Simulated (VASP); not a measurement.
# Sr2Si3Ni (P-6m2) in VASP: single point with r2SCAN

Aim: the single point of Sr2Si3Ni with r2SCAN.

Everything below comes from runs of VASP 6.6.1. Logs are shortened: lines on timing, memory, paths and dates and some standing lists are left out, and cuts for length are marked.

## (1) The cell of the first run

It takes space group P-6m2 (No. 187, hexagonal). Conventional cell: a = 4.083 Å, b = 4.083 Å, c = 9.330 Å, α = 90.00°, β = 90.00°, γ = 120.00°. Sr (site symmetry 3m) has 3 Ni at 3.25 Å and 9 Si at 3.25 to 3.39 Å and 7 Sr at 4.08 to 4.46 Å within 4.5 Å. Within 3.1 Å of Si (site symmetry -6m2) lie 3 Si at 2.36 Å. Within 3.1 Å of Si (site symmetry -6m2) lie 3 Ni at 2.36 Å. Si (site symmetry -6m2) has 3 Si at 2.36 Å within 3.1 Å. Ni (site symmetry -6m2) has 3 Si at 2.36 Å within 3.1 Å.

## (2) Single point, r2SCAN

The input, POSCAR:

```
Sr2Si3Ni
1.0
    4.0826252811      0.0000000000      0.0000000000
   -2.0413126405      3.5356572075      0.0000000000
    0.0000000000      0.0000000000      9.3301080000
Sr Si Ni
2 3 1
Direct
    0.3333333300      0.6666666700      0.2391230000
    0.3333333300      0.6666666700      0.7608770000
    0.6666666700      0.3333333300      0.5000000000
    0.0000000000      0.0000000000      0.0000000000
    0.0000000000      0.0000000000      0.5000000000
    0.6666666700      0.3333333300      0.0000000000
```

The input, INCAR.step1:

```
SYSTEM = Sr2Si3Ni
PREC = Accurate
ENCUT = 520
ISMEAR = 0
SIGMA = 0.05
LREAL = .FALSE.
LASPH = .TRUE.
NELM = 100
NBANDS = 30
GGA = PE
ALGO = Normal
EDIFF = 1E-4
LWAVE = .TRUE.
LCHARG = .FALSE.
```

The input, INCAR.step2:

```
SYSTEM = Sr2Si3Ni
PREC = Accurate
ENCUT = 520
EDIFF = 1E-6
ISMEAR = 0
SIGMA = 0.05
LREAL = .FALSE.
LASPH = .TRUE.
NELM = 100
ALGO = Normal
ISIF = 2
LWAVE = .FALSE.
LCHARG = .TRUE.
METAGGA = R2SCAN
LMIXTAU = .TRUE.
LELF = .TRUE.
LVHAR = .TRUE.
NBANDS = 30
ISTART = 1
```

The input, KPOINTS:

```
regular mesh
0
G
  9 9 4
  0 0 0
```

Potentials or basis: VASP PAW PBE potentials, release 64 (Sr_sv, Si, Ni).

Launch:

```console
$ cat potpaw_PBE.64/Sr_sv/POTCAR potpaw_PBE.64/Si/POTCAR potpaw_PBE.64/Ni/POTCAR > POTCAR
$ cp INCAR.step1 INCAR
$ mpirun -np 1 vasp_std > vasp.out
$ cp INCAR.step2 INCAR
$ mpirun -np 1 vasp_std > vasp.out
```

OUTCAR:

```text
SYSTEM = Sr2Si3Ni
   PREC = Accurate
   ENCUT = 520
   EDIFF = 1E-6
   ISMEAR = 0
   LREAL = .FALSE.
   LASPH = .TRUE.
   NELM = 100
   ISIF = 2
   METAGGA = R2SCAN
   ISTART = 1

 ion  position               nearest neighbor table
   1  0.333  0.667  0.239-   6 3.25   4 3.25   6 3.25   4 3.25   4 3.25   6 3.25   3 3.39   5 3.39
                             3 3.39   5 3.39   5 3.39   3 3.39   2 4.46   2 4.87
   2  0.333  0.667  0.761-   6 3.25   4 3.25   6 3.25   4 3.25   4 3.25   6 3.25   3 3.39   5 3.39
                             3 3.39   5 3.39   5 3.39   3 3.39   1 4.46   1 4.87
   3  0.667  0.333  0.500-   5 2.36   5 2.36   5 2.36   2 3.39   1 3.39   2 3.39   1 3.39   1 3.39
                             2 3.39
   4  0.000  0.000  0.000-   6 2.36   6 2.36   6 2.36   1 3.25   2 3.25   1 3.25   2 3.25   1 3.25
                             2 3.25
   5  0.000  0.000  0.500-   3 2.36   3 2.36   3 2.36   1 3.39   2 3.39   1 3.39   2 3.39   1 3.39
                             2 3.39
   6  0.667  0.333  0.000-   4 2.36   4 2.36   4 2.36   2 3.25   1 3.25   2 3.25   1 3.25   1 3.25
                             2 3.25

  LATTYP: Found a hexagonal cell.
 ALAT       =     4.0826252811
 C/A-ratio  =     2.2853206840

  Lattice vectors:

 A1 = (   4.0826252811,   0.0000000000,   0.0000000000)
 A2 = (  -2.0413126405,   3.5356572075,   0.0000000000)
 A3 = (   0.0000000000,   0.0000000000,   9.3301080000)

Analysis of symmetry for initial positions (statically):
=====================================================================
 Subroutine PRICEL returns:
 Original cell was already a primitive cell.

 Routine SETGRP: Setting up the symmetry group for a
 hexagonal supercell.

 Subroutine GETGRP returns: Found 12 space group operations
 (whereof 12 operations were pure point group operations)
 out of a pool of 24 trial point group operations.

The static configuration has the point symmetry D_3h.

Analysis of symmetry for dynamics (positions and initial velocities):
=====================================================================
 Subroutine PRICEL returns:
 Original cell was already a primitive cell.

 Routine SETGRP: Setting up the symmetry group for a
 hexagonal supercell.

 Subroutine GETGRP returns: Found 12 space group operations
 (whereof 12 operations were pure point group operations)
 out of a pool of 24 trial point group operations.

The dynamic configuration has the point symmetry D_3h.

 Subroutine INISYM returns: Found 12 space group operations
 (whereof 12 operations are pure point group operations),
 and found     1 'primitive' translations

----------------------------------------------------------------------------------------

                                     Primitive cell

  volume of cell :     134.6779

  direct lattice vectors                    reciprocal lattice vectors
     4.082625281  0.000000000  0.000000000     0.244940432  0.141416424  0.000000000
    -2.041312641  3.535657207  0.000000000     0.000000000  0.282832849  0.000000000
     0.000000000  0.000000000  9.330108000     0.000000000  0.000000000  0.107179895

  length of vectors
     4.082625281  4.082625281  9.330108000     0.282832849  0.282832849  0.107179895

  position of ions in fractional coordinates (direct lattice)
     0.333333330  0.666666670  0.239123000
     0.333333330  0.666666670  0.760877000
     0.666666670  0.333333330  0.500000000
     0.000000000  0.000000000  0.000000000
     0.000000000  0.000000000  0.500000000
     0.666666670  0.333333330  0.000000000

  ion indices of the primitive-cell ions
   primitive index   ion index
                 1           1
                 2           2
                 3           3
                 4           4
                 5           5
                 6           6

----------------------------------------------------------------------------------------

 KPOINTS: regular mesh

Automatic generation of k-mesh.
 Grid dimensions read from file:
 generate k-points for:    9    9    4

 Generating k-lattice:

  Cartesian coordinates                     Fractional coordinates (reciprocal lattice)
     0.027215604  0.015712936  0.000000000     0.111111111  0.000000000  0.000000000
     0.000000000  0.031425872  0.000000000     0.000000000  0.111111111  0.000000000
     0.000000000  0.000000000  0.026794974     0.000000000  0.000000000  0.250000000

  Length of vectors
     0.031425872  0.031425872  0.026794974

  Shift w.r.t. Gamma in fractional coordinates (k-lattice)
     0.000000000  0.000000000  0.000000000

 Subroutine IBZKPT returns following result:
 ===========================================

 Found     36 irreducible k-points:

 Following reciprocal coordinates:
            Coordinates               Weight
  0.000000  0.000000  0.000000      1.000000
  0.111111  0.000000  0.000000      6.000000
  0.222222 -0.000000  0.000000      6.000000
  0.333333  0.000000  0.000000      6.000000
  0.444444 -0.000000  0.000000      6.000000
  0.111111  0.111111  0.000000      6.000000
[... 16 lines left out ...]
  0.333333  0.222222  0.250000     24.000000
  0.333333  0.333333  0.250000      4.000000
 [... further k-points ...]
   k-points           NKPTS =     36   k-points in BZ     NKDIM =     36   number of bands    NBANDS=     30
   number of dos      NEDOS =    301   number of ions     NIONS =      6
   total plane-waves  NPLWV =  63000
   dimension x,y,z NGX =    30 NGY =   30 NGZ =   70
   dimension x,y,z NGXF=    60 NGYF=   60 NGZF=  140
   ions per type =               2   3   1
   NGX,Y,Z   is equivalent  to a cutoff of  12.22, 12.22, 12.47 a.u.
   NGXF,Y,Z  is equivalent  to a cutoff of  24.43, 24.43, 24.95 a.u.
 SYSTEM =  Sr2Si3Ni
   PREC   = accura    normal or accurate (medium, high low for compatibility)
   ISTART =      1    job   : 0-new  1-cont  2-samecut
   ICHARG =      0    charge: 1-file 2-atom 10-const
   ISPIN  =      1    spin polarized calculation?
   LNONCOLLINEAR =      F non collinear calculations
   LSORBIT =      F    spin-orbit coupling
   LASPH  =      T    aspherical Exc in radial PAW
   ENCUT  =  520.0 eV  38.22 Ry    6.18 a.u.   7.59  7.59 17.35*2*pi/ulx,y,z
   NELM   =    100;   NELMIN=  2; NELMDL=  0     # of ELM steps
   EDIFF  = 0.1E-05   stopping-criterion for ELM
   LREAL  =      F    real-space projection
   EDIFFG = 0.1E-04   stopping-criterion for IOM
   NSW    =      0    number of steps for IOM
   IBRION =     -1    ionic relax: 0-MD 1-quasi-New 2-CG
   NFREE  =      0    steps in history (QN), initial steepest desc. (CG)
   ISIF   =      2    stress and relaxation
   ISYM   =      2    0-nonsym 1-usesym 2-fastsym
   POTIM  = 0.5000    time-step for ionic-motion
   TEBEG  =    0.0;   TEEND  =   0.0 temperature during run
   PSTRESS=    0.0 pullay stress
   NELECT =      42.0000    total number of electrons
   NUPDOWN=      -1.0000    fix difference up-down
   EMIN   =  10.00;   EMAX   =-10.00  energy-range for DOS
   EFERMI =   0.00;   METHOD = LEGACY
   ISMEAR =     0;   SIGMA  =   0.05  broadening in eV -4-tet -1-fermi 0-gaus
   EFERMI_NEDOS =   21; number of points for ismear=-14 and -15
   IALGO  =     38    algorithm
   IMIX   =      4    mixing-type and parameters
     AMIX     =   0.40;   BMIX     =  1.00
     AMIX_MAG =   1.60;   BMIX_MAG =  1.00
  volume/ion in A,a.u.               =      22.45       151.48
  Fermi-wavevector in a.u.,A,eV,Ry     =   1.110178  2.097932 16.769105  1.232494
  Thomas-Fermi vector in A             =   2.246726
   LORBIT       =      0    0 simple, 1 ext, 2 COOP (PROOUT), +10 PAW based schemes
   METAGGA = R2SCAN    functional components
   LHFCALC =     F    Hartree Fock is set to
   AEXX    =    0.0000 exact exchange contribution
   IVDW    =     0    specifies the selected vdW correction
   LEPSILON=     F    determine dielectric tensor
   LRPA    =     F    only Hartree local field effects (RPA)
 non-spin polarized calculation
 Gauss-broadening in eV      SIGMA  =   0.05
  energy-cutoff  :      520.00
  volume of cell :      134.68
 maximum number of plane-waves:      3658
   NGX = 15   NGY = 15   NGZ = 35

 number of electron      41.9999994 magnetization

 Free energy of the ion-electron system (eV)
  ---------------------------------------------------
  ext. energy  EPLUGINS =         0.00000000
  ---------------------------------------------------
  free energy    TOTEN  =       -70.87434874 eV

  energy without entropy =      -70.86930851  energy(sigma->0) =      -70.87182862

 E-fermi :   5.0960     XC(G=0): -10.1922

 val. band max:        5.0934955151   @ k =   0.2222  -0.0000   0.0000
 cond. band min:       5.1059483392   @ k =   0.4444  -0.0000   0.0000
 fundamental gap:      0.0124528240
 Fermi energy:         5.0959578292

 k-point     1 :       0.0000    0.0000    0.0000
  band No.  band energies     occupation
      1     -31.4723      2.00000
      2     -31.4698      2.00000
      3     -13.0479      2.00000
      4     -12.9156      2.00000
      5     -12.8148      2.00000
      6     -12.8148      2.00000
[... 22 lines left out ...]
     29       9.2549      0.00000
     30       9.3332      0.00000

 k-point     2 :       0.1111    0.0000    0.0000
  band No.  band energies     occupation
      1     -31.4701      2.00000
      2     -31.4676      2.00000
      3     -13.0350      2.00000
      4     -12.9092      2.00000
      5     -12.8509      2.00000
      6     -12.8409      2.00000
[... 22 lines left out ...]
     29       9.0354      0.00000
     30       9.6716      0.00000

 k-point     3 :       0.2222   -0.0000    0.0000
  band No.  band energies     occupation
      1     -31.4643      2.00000
      2     -31.4619      2.00000
      3     -13.0026      2.00000
      4     -12.9398      2.00000
      5     -12.9226      2.00000
      6     -12.8927      2.00000
[... 22 lines left out ...]
     29       8.8138      0.00000
     30       9.7102      0.00000

 k-point     4 :       0.3333    0.0000    0.0000
  band No.  band energies     occupation
      1     -31.4577      2.00000
      2     -31.4555      2.00000
      3     -13.0379      2.00000
      4     -13.0128      2.00000
      5     -12.9651      2.00000
      6     -12.8741      2.00000
[... 22 lines left out ...]
     29       9.8103      0.00000
     30       9.9769      0.00000

 k-point     5 :       0.4444   -0.0000    0.0000
  band No.  band energies     occupation
      1     -31.4534      2.00000
      2     -31.4513      2.00000
      3     -13.0995      2.00000
      4     -13.0705      2.00000
      5     -12.9410      2.00000
      6     -12.8760      2.00000
[... 22 lines left out ...]
     29       9.9480      0.00000
     30      11.0528      0.00000
[... 526 lines left out ...]
     29      10.4797      0.00000
     30      10.8459      0.00000

 k-point    22 :       0.2222    0.2222    0.2500
  band No.  band energies     occupation
      1     -31.4546      2.00000
      2     -31.4529      2.00000
      3     -13.0379      2.00000
      4     -13.0207      2.00000
      5     -12.9375      2.00000
      6     -12.9097      2.00000
[... 22 lines left out ...]
     29       9.4360      0.00000
     30      10.9725      0.00000

 k-point    23 :       0.3333    0.2222    0.2500
  band No.  band energies     occupation
      1     -31.4513      2.00000
      2     -31.4497      2.00000
      3     -13.0579      2.00000
      4     -13.0402      2.00000
      5     -12.9476      2.00000
      6     -12.9375      2.00000
[... 22 lines left out ...]
     29      10.0440      0.00000
     30      10.7250      0.00000

 k-point    24 :       0.3333    0.3333    0.2500
  band No.  band energies     occupation
      1     -31.4501      2.00000
      2     -31.4485      2.00000
      3     -13.0171      2.00000
      4     -13.0089      2.00000
      5     -13.0024      2.00000
      6     -12.9951      2.00000
[... 22 lines left out ...]
     29       9.7582      0.00000
     30      10.5148      0.00000

 [... further k-points ...]
[... 5 lines left out ...]
  --------------------------------------------------------------------------------------
  -------------------------------------------------------------------------------------
  Total       -1.6969180     -1.6969180      0.6612998     -0.0000000      0.0000000     -0.0000000
  in kB      -20.1871539    -20.1871539      7.8670625     -0.0000000      0.0000000     -0.0000000
  external PRESSURE =     -10.8357484 kB  Pullay stress =       0.0000000 kB

 VOLUME and BASIS-vectors are now :
 -----------------------------------------------------------------------------
  energy-cutoff  :      520.00
  volume of cell :      134.68
      direct lattice vectors                 reciprocal lattice vectors
     4.082625281  0.000000000  0.000000000     0.244940432  0.141416424  0.000000000
    -2.041312641  3.535657207  0.000000000     0.000000000  0.282832849  0.000000000
     0.000000000  0.000000000  9.330108000     0.000000000  0.000000000  0.107179895

 POSITION                                       TOTAL-FORCE (eV/Angst)
 -----------------------------------------------------------------------------------
     -0.00000      2.35710      2.23104         0.000000     -0.000000     -0.051532
     -0.00000      2.35710      7.09906         0.000000     -0.000000      0.051532
      2.04131      1.17855      4.66505         0.000000     -0.000000      0.000000
      0.00000      0.00000      0.00000        -0.000000     -0.000000      0.000000
      0.00000      0.00000      4.66505        -0.000000     -0.000000      0.000000
      2.04131      1.17855      0.00000        -0.000000      0.000000      0.000000
 -----------------------------------------------------------------------------------
    total drift:                                0.000023     -0.000013     -0.000000

  FREE ENERGIE OF THE ION-ELECTRON SYSTEM (eV)
  ---------------------------------------------------
  free  energy   TOTEN  =       -70.8743487367 eV

  energy  without entropy=      -70.8693085117  energy(sigma->0) =      -70.87182862
```

It took 6.5 min on 1 thread of AMD EPYC 9R45 (Zen 5), shared host; peak memory 0.32 GiB.

What came out:

| Property | Result |
| --- | --- |
| Free energy | -70.8743 eV |
| Pressure | -1.1 GPa |
| Largest force | 0.052 eV/Å |
| Band gap on the k mesh | zero (bands 21 and 22 overlap by 1.41 eV) |

Forces on the atoms (eV/Å):
```
Sr   0.000  0.000 -0.052
Sr   0.000  0.000  0.052
Si   0.000  0.000  0.000
Si   0.000  0.000  0.000
Si   0.000  0.000  0.000
Ni   0.000  0.000  0.000
```

Stress tensor (GPa, compression positive):
```
-2.02  0.00  0.00
 0.00 -2.02  0.00
 0.00  0.00  0.79
```

Levels at points of the mesh, in eV from the Fermi level:
| k point | band 19 | band 20 | band 21 | band 22 | band 23 | band 24 |
| --- | --- | --- | --- | --- | --- | --- |
| (0.00, 0.00, 0.00) | -1.55 | -0.36 | 0.69 | 1.01 | 1.01 | 1.97 |
| (0.00, 0.00, 0.50) | -1.54 | -0.36 | 1.03 | 1.03 | 1.81 | 1.81 |

Caveat: the PAW data sets were made with another functional, which shifts forces and pressure a little. Spin polarisation is off, so any magnetic state and its effect on volume and gap are missing.
